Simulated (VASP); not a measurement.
# H15Br4N4 (a cell with a defect) in VASP: further runs, part 3 of 3

VASP 6.6.1. The steps go on from the part before.

### 5 Molecular dynamics, PBE+D3(BJ)

Contents of INCAR:

```
PREC     = Accurate       # precision mode
ENCUT    = 520            # plane-wave cutoff, eV
EDIFF    = 1E-5           # SCF threshold, eV
ISMEAR   = -1             # smearing method
SIGMA    = 0.05           # smearing width, eV
LREAL    = Auto         
LASPH    = T              # aspherical terms in the spheres
NELM     = 100            # most SCF steps
ALGO     = Fast           # electronic algorithm
ISIF     = 2              # what is computed and relaxed
LWAVE    = F              # write WAVECAR
LCHARG   = F              # write CHGCAR
GGA      = PE             # functional
IVDW     = 12             # dispersion correction
IBRION   = 0              # ionic algorithm
NSW      = 40             # ionic steps
POTIM    = 0.5            # step
TEBEG    = 900.0        
TEEND    = 900.0        
ISYM     = 0            
NELMIN   = 4            
RANDOM_SEED= 847172 0 0   
MDALGO   = 2            
SMASS    = 0
```

Contents of KPOINTS:

```
Automatic mesh
0
Gamma
  2 2 2
```

Contents of POSCAR:

```
H15Br4N4
1.0
   -4.0800000000      4.0800000000      4.0800000000
    4.0800000000     -4.0800000000      4.0800000000
    4.0800000000      4.0800000000     -4.0800000000
H Br N
15 4 4
Direct
    0.1480000000      0.1480000000      0.1480000000
    0.8520000000      0.5000000000      0.5000000000
    0.5000000000      0.8520000000      0.5000000000
    0.6480000000      0.6480000000      0.1480000000
    0.3520000000      0.0000000000      0.5000000000
    0.0000000000      0.0000000000      0.8520000000
    0.0000000000      0.3520000000      0.5000000000
    0.6480000000      0.1480000000      0.6480000000
    0.3520000000      0.5000000000      0.0000000000
    0.0000000000      0.5000000000      0.3520000000
    0.0000000000      0.8520000000      0.0000000000
    0.1480000000      0.6480000000      0.6480000000
    0.8520000000      0.0000000000      0.0000000000
    0.5000000000      0.0000000000      0.3520000000
    0.5000000000      0.3520000000      0.0000000000
    0.5000000000      0.5000000000      0.5000000000
    0.0000000000      0.0000000000      0.5000000000
    0.0000000000      0.5000000000      0.0000000000
    0.5000000000      0.0000000000      0.0000000000
    0.0000000000      0.0000000000      0.0000000000
    0.5000000000      0.5000000000      0.0000000000
    0.5000000000      0.0000000000      0.5000000000
    0.0000000000      0.5000000000      0.5000000000
```

Potentials or basis: VASP PAW PBE potentials, release 64 (H, Br, N).

The run is started by

```
> cat potpaw_PBE.64/H/POTCAR potpaw_PBE.64/Br/POTCAR potpaw_PBE.64/N/POTCAR > POTCAR
> mpirun -np 1 vasp_std > vasp.out
```

OUTCAR:

```text
PREC = Accurate
   ENCUT = 520
   EDIFF = 1E-5
   ISMEAR = -1
   LREAL = Auto
   LASPH = T
   NELM = 100
   ISIF = 2
   GGA = PE
   IVDW = 12
   IBRION = 0
   NSW = 40
   POTIM = 0.5
   TEBEG = 900.0
   ISYM = 0
   NELMIN = 4
 IVDW          = 12

 ion  position               nearest neighbor table
   1  0.148  0.148  0.148-  20 1.05
   2  0.852  0.500  0.500-  23 1.05
   3  0.500  0.852  0.500-  22 1.05
   4  0.648  0.648  0.148-  21 1.05
   5  0.352  0.000  0.500-  22 1.05
   6  0.000  0.000  0.852-  20 1.05
   7  0.000  0.352  0.500-  23 1.05
   8  0.648  0.148  0.648-  22 1.05
   9  0.352  0.500  0.000-  21 1.05
  10  0.000  0.500  0.352-  23 1.05
  11  0.000  0.852  0.000-  20 1.05
  12  0.148  0.648  0.648-  23 1.05
  13  0.852  0.000  0.000-  20 1.05
  14  0.500  0.000  0.352-  22 1.05
  15  0.500  0.352  0.000-  21 1.05
  16  0.500  0.500  0.500-
  17  0.000  0.000  0.500-
  18  0.000  0.500  0.000-
  19  0.500  0.000  0.000-
  20  0.000  0.000  0.000-   1 1.05   6 1.05  11 1.05  13 1.05
  21  0.500  0.500  0.000-   4 1.05   9 1.05  15 1.05
  22  0.500  0.000  0.500-   3 1.05   5 1.05   8 1.05  14 1.05
  23  0.000  0.500  0.500-   2 1.05   7 1.05  10 1.05  12 1.05

IMPORTANT INFORMATION: All symmetrisations will be switched off!
[... 170 lines left out ...]
  free energy    TOTEN  =      -100.86418287 eV

  energy without entropy =     -100.79249205  energy(sigma->0) =     -100.82833746

------------------------ aborting loop because EDIFF is reached ----------------------------------------

 Edisp (eV)   -1.80224

 E8    (eV) :    -0.5391
[... 194 lines left out ...]
  ENERGY OF THE ELECTRON-ION-THERMOSTAT SYSTEM (eV)
  ---------------------------------------------------
% ion-electron   TOTEN  =      -102.537878  see above
  kinetic energy EKIN   =         2.431805
  kin. lattice  EKIN_LAT=         0.000000  (temperature  855.14 K)
  nose potential ES     =         0.000206
  nose kinetic   EPS    =         0.000003
  ---------------------------------------------------
  total energy   ETOTAL =      -100.105864 eV

[... ionic steps 4 to 37 ...]

--------------------------------------- Ionic step       38  -------------------------------------------

 number of electron      63.0000001 magnetization

------------------------ aborting loop because EDIFF is reached ----------------------------------------
[... 137 lines left out ...]
--------------------------------------- Ionic step       40  -------------------------------------------

 number of electron      63.0000002 magnetization

 Free energy of the ion-electron system (eV)
  ---------------------------------------------------
  ext. energy  EPLUGINS =         0.00000000
  ---------------------------------------------------
  free energy    TOTEN  =       -99.51759908 eV

  energy without entropy =      -99.45311691  energy(sigma->0) =      -99.48535800

 E-fermi :  -0.6815     XC(G=0):  -7.9329

 val. band max:       -0.6984338749   @ k =   0.0000   0.0000   0.5000
 cond. band min:      -0.6619627462   @ k =   0.5000   0.5000   0.0000
 fundamental gap:      0.0364711287
 Fermi energy:        -0.6815479107

 k-point     1 :       0.0000    0.0000    0.0000
  band No.  band energies     occupation
      1     -19.6847      2.00000
      2     -18.9661      2.00000
      3     -18.7735      2.00000
      4     -16.3360      2.00000
      5     -13.6221      2.00000
      6     -13.4090      2.00000
[... 417 lines left out ...]
  ENERGY OF THE ELECTRON-ION-THERMOSTAT SYSTEM (eV)
  ---------------------------------------------------
% ion-electron   TOTEN  =      -101.319561  see above
  kinetic energy EKIN   =         2.078376
  kin. lattice  EKIN_LAT=         0.000000  (temperature  730.86 K)
  nose potential ES     =        -0.857661
  nose kinetic   EPS    =         0.000070
  ---------------------------------------------------
  total energy   ETOTAL =      -100.098775 eV
```

OSZICAR:

```text
N       E                     dE             d eps       ncg     rms          rms(c)
DAV:   1     0.351726459111E+03    0.35173E+03   -0.27179E+04   688   0.124E+03
[... 270 lines left out ...]
     39 T=   678. E= -.10009707E+03 F= -.10115862E+03 E0= -.10112644E+03  EK= 0.19269E+01 SP= -.87E+00 SK= 0.22E-02
       N       E                     dE             d eps       ncg     rms          rms(c)
DAV:   1    -0.995171689332E+02   -0.16077E+00   -0.59695E-03   994   0.126E+00    0.490E-02
RMM:   2    -0.995175618561E+02   -0.39292E-03   -0.39612E-03   688   0.290E-01    0.423E-02
RMM:   3    -0.995175905715E+02   -0.28715E-04   -0.36292E-04   647   0.856E-02    0.326E-02
RMM:   4    -0.995175990824E+02   -0.85108E-05   -0.72040E-05   536   0.358E-02
     40 T=   731. E= -.10009878E+03 F= -.10131956E+03 E0= -.10128732E+03  EK= 0.20784E+01 SP= -.86E+00 SK= 0.70E-04
```

Wall time 29 min (1 thread of Intel Xeon Platinum 8488C (Sapphire Rapids), shared host); peak memory 0.59 GiB.

What came out:

```
Dispersion energy per atom : -0.078 eV
```

The path:
| step | potential energy change (eV) | largest force (eV/Å) | pressure (GPa) | volume (Å³) | temperature (K) |
| --- | --- | --- | --- | --- | --- |
| 1 | 0.0000 | 1.1753 | -2.20 | 271.67 | 904 |
| 2 | 0.0124 | 1.2393 | -1.52 | 271.67 | 895 |
| 3 | 0.1285 | 2.6209 | -0.83 | 271.67 | 855 |
| 4 | 0.3180 | 3.9027 | -0.18 | 271.67 | 791 |
| 5 | 0.5204 | 4.7522 | 0.34 | 271.67 | 724 |
| 6 | 0.6732 | 4.8909 | 0.57 | 271.67 | 677 |
| 7 | 0.7476 | 4.2776 | 0.54 | 271.67 | 661 |
| 8 | 0.7617 | 3.1453 | 0.23 | 271.67 | 669 |
| 9 | 0.7584 | 2.0390 | -0.26 | 271.67 | 688 |
| 10 | 0.7754 | 2.1629 | -0.86 | 271.67 | 705 |
| 11 | 0.8293 | 2.5200 | -1.47 | 271.67 | 714 |
| 12 | 0.9151 | 2.9733 | -2.04 | 271.67 | 715 |
| 13 | 1.0146 | 3.4222 | -2.55 | 271.67 | 716 |
| 14 | 1.1044 | 3.8406 | -2.96 | 271.67 | 723 |
| 15 | 1.1621 | 4.1941 | -3.28 | 271.67 | 746 |
| 16 | 1.1699 | 4.4753 | -3.49 | 271.67 | 792 |
| 17 | 1.1165 | 4.6404 | -3.60 | 271.67 | 865 |
| 18 | 1.0002 | 4.6391 | -3.62 | 271.67 | 966 |
| 19 | 0.8314 | 4.4121 | -3.52 | 271.67 | 1091 |
| 20 | 0.6366 | 3.9095 | -3.30 | 271.67 | 1226 |
| 21 | 0.4586 | 3.1382 | -2.94 | 271.67 | 1352 |
| 22 | 0.3504 | 2.1917 | -2.42 | 271.67 | 1441 |
| 23 | 0.3602 | 1.4888 | -1.73 | 271.67 | 1470 |
| 24 | 0.5090 | 2.5795 | -0.95 | 271.67 | 1429 |
| 25 | 0.7675 | 4.0190 | -0.17 | 271.67 | 1330 |
| 26 | 1.0537 | 5.0913 | 0.46 | 271.67 | 1207 |
| 27 | 1.2699 | 5.4626 | 0.81 | 271.67 | 1100 |
| 28 | 1.3650 | 5.0586 | 0.81 | 271.67 | 1030 |
| 29 | 1.3635 | 5.0034 | 0.52 | 271.67 | 991 |
| 30 | 1.3312 | 4.7039 | 0.03 | 271.67 | 962 |
| 31 | 1.3221 | 4.3156 | -0.54 | 271.67 | 925 |
| 32 | 1.3560 | 3.9840 | -1.07 | 271.67 | 875 |
| 33 | 1.4265 | 3.8061 | -1.53 | 271.67 | 815 |
| 34 | 1.5149 | 3.8227 | -1.88 | 271.67 | 753 |
| 35 | 1.5994 | 3.9816 | -2.10 | 271.67 | 698 |
| 36 | 1.6578 | 4.1776 | -2.23 | 271.67 | 657 |
| 37 | 1.6695 | 4.2680 | -2.26 | 271.67 | 638 |
| 38 | 1.6202 | 4.1403 | -2.21 | 271.67 | 645 |
| 39 | 1.5078 | 3.7388 | -2.10 | 271.67 | 678 |
| 40 | 1.3469 | 3.1093 | -1.93 | 271.67 | 731 |

Caveat: the k mesh is coarse (spacing up to 0.54 Å⁻¹), so the values aren't converged.
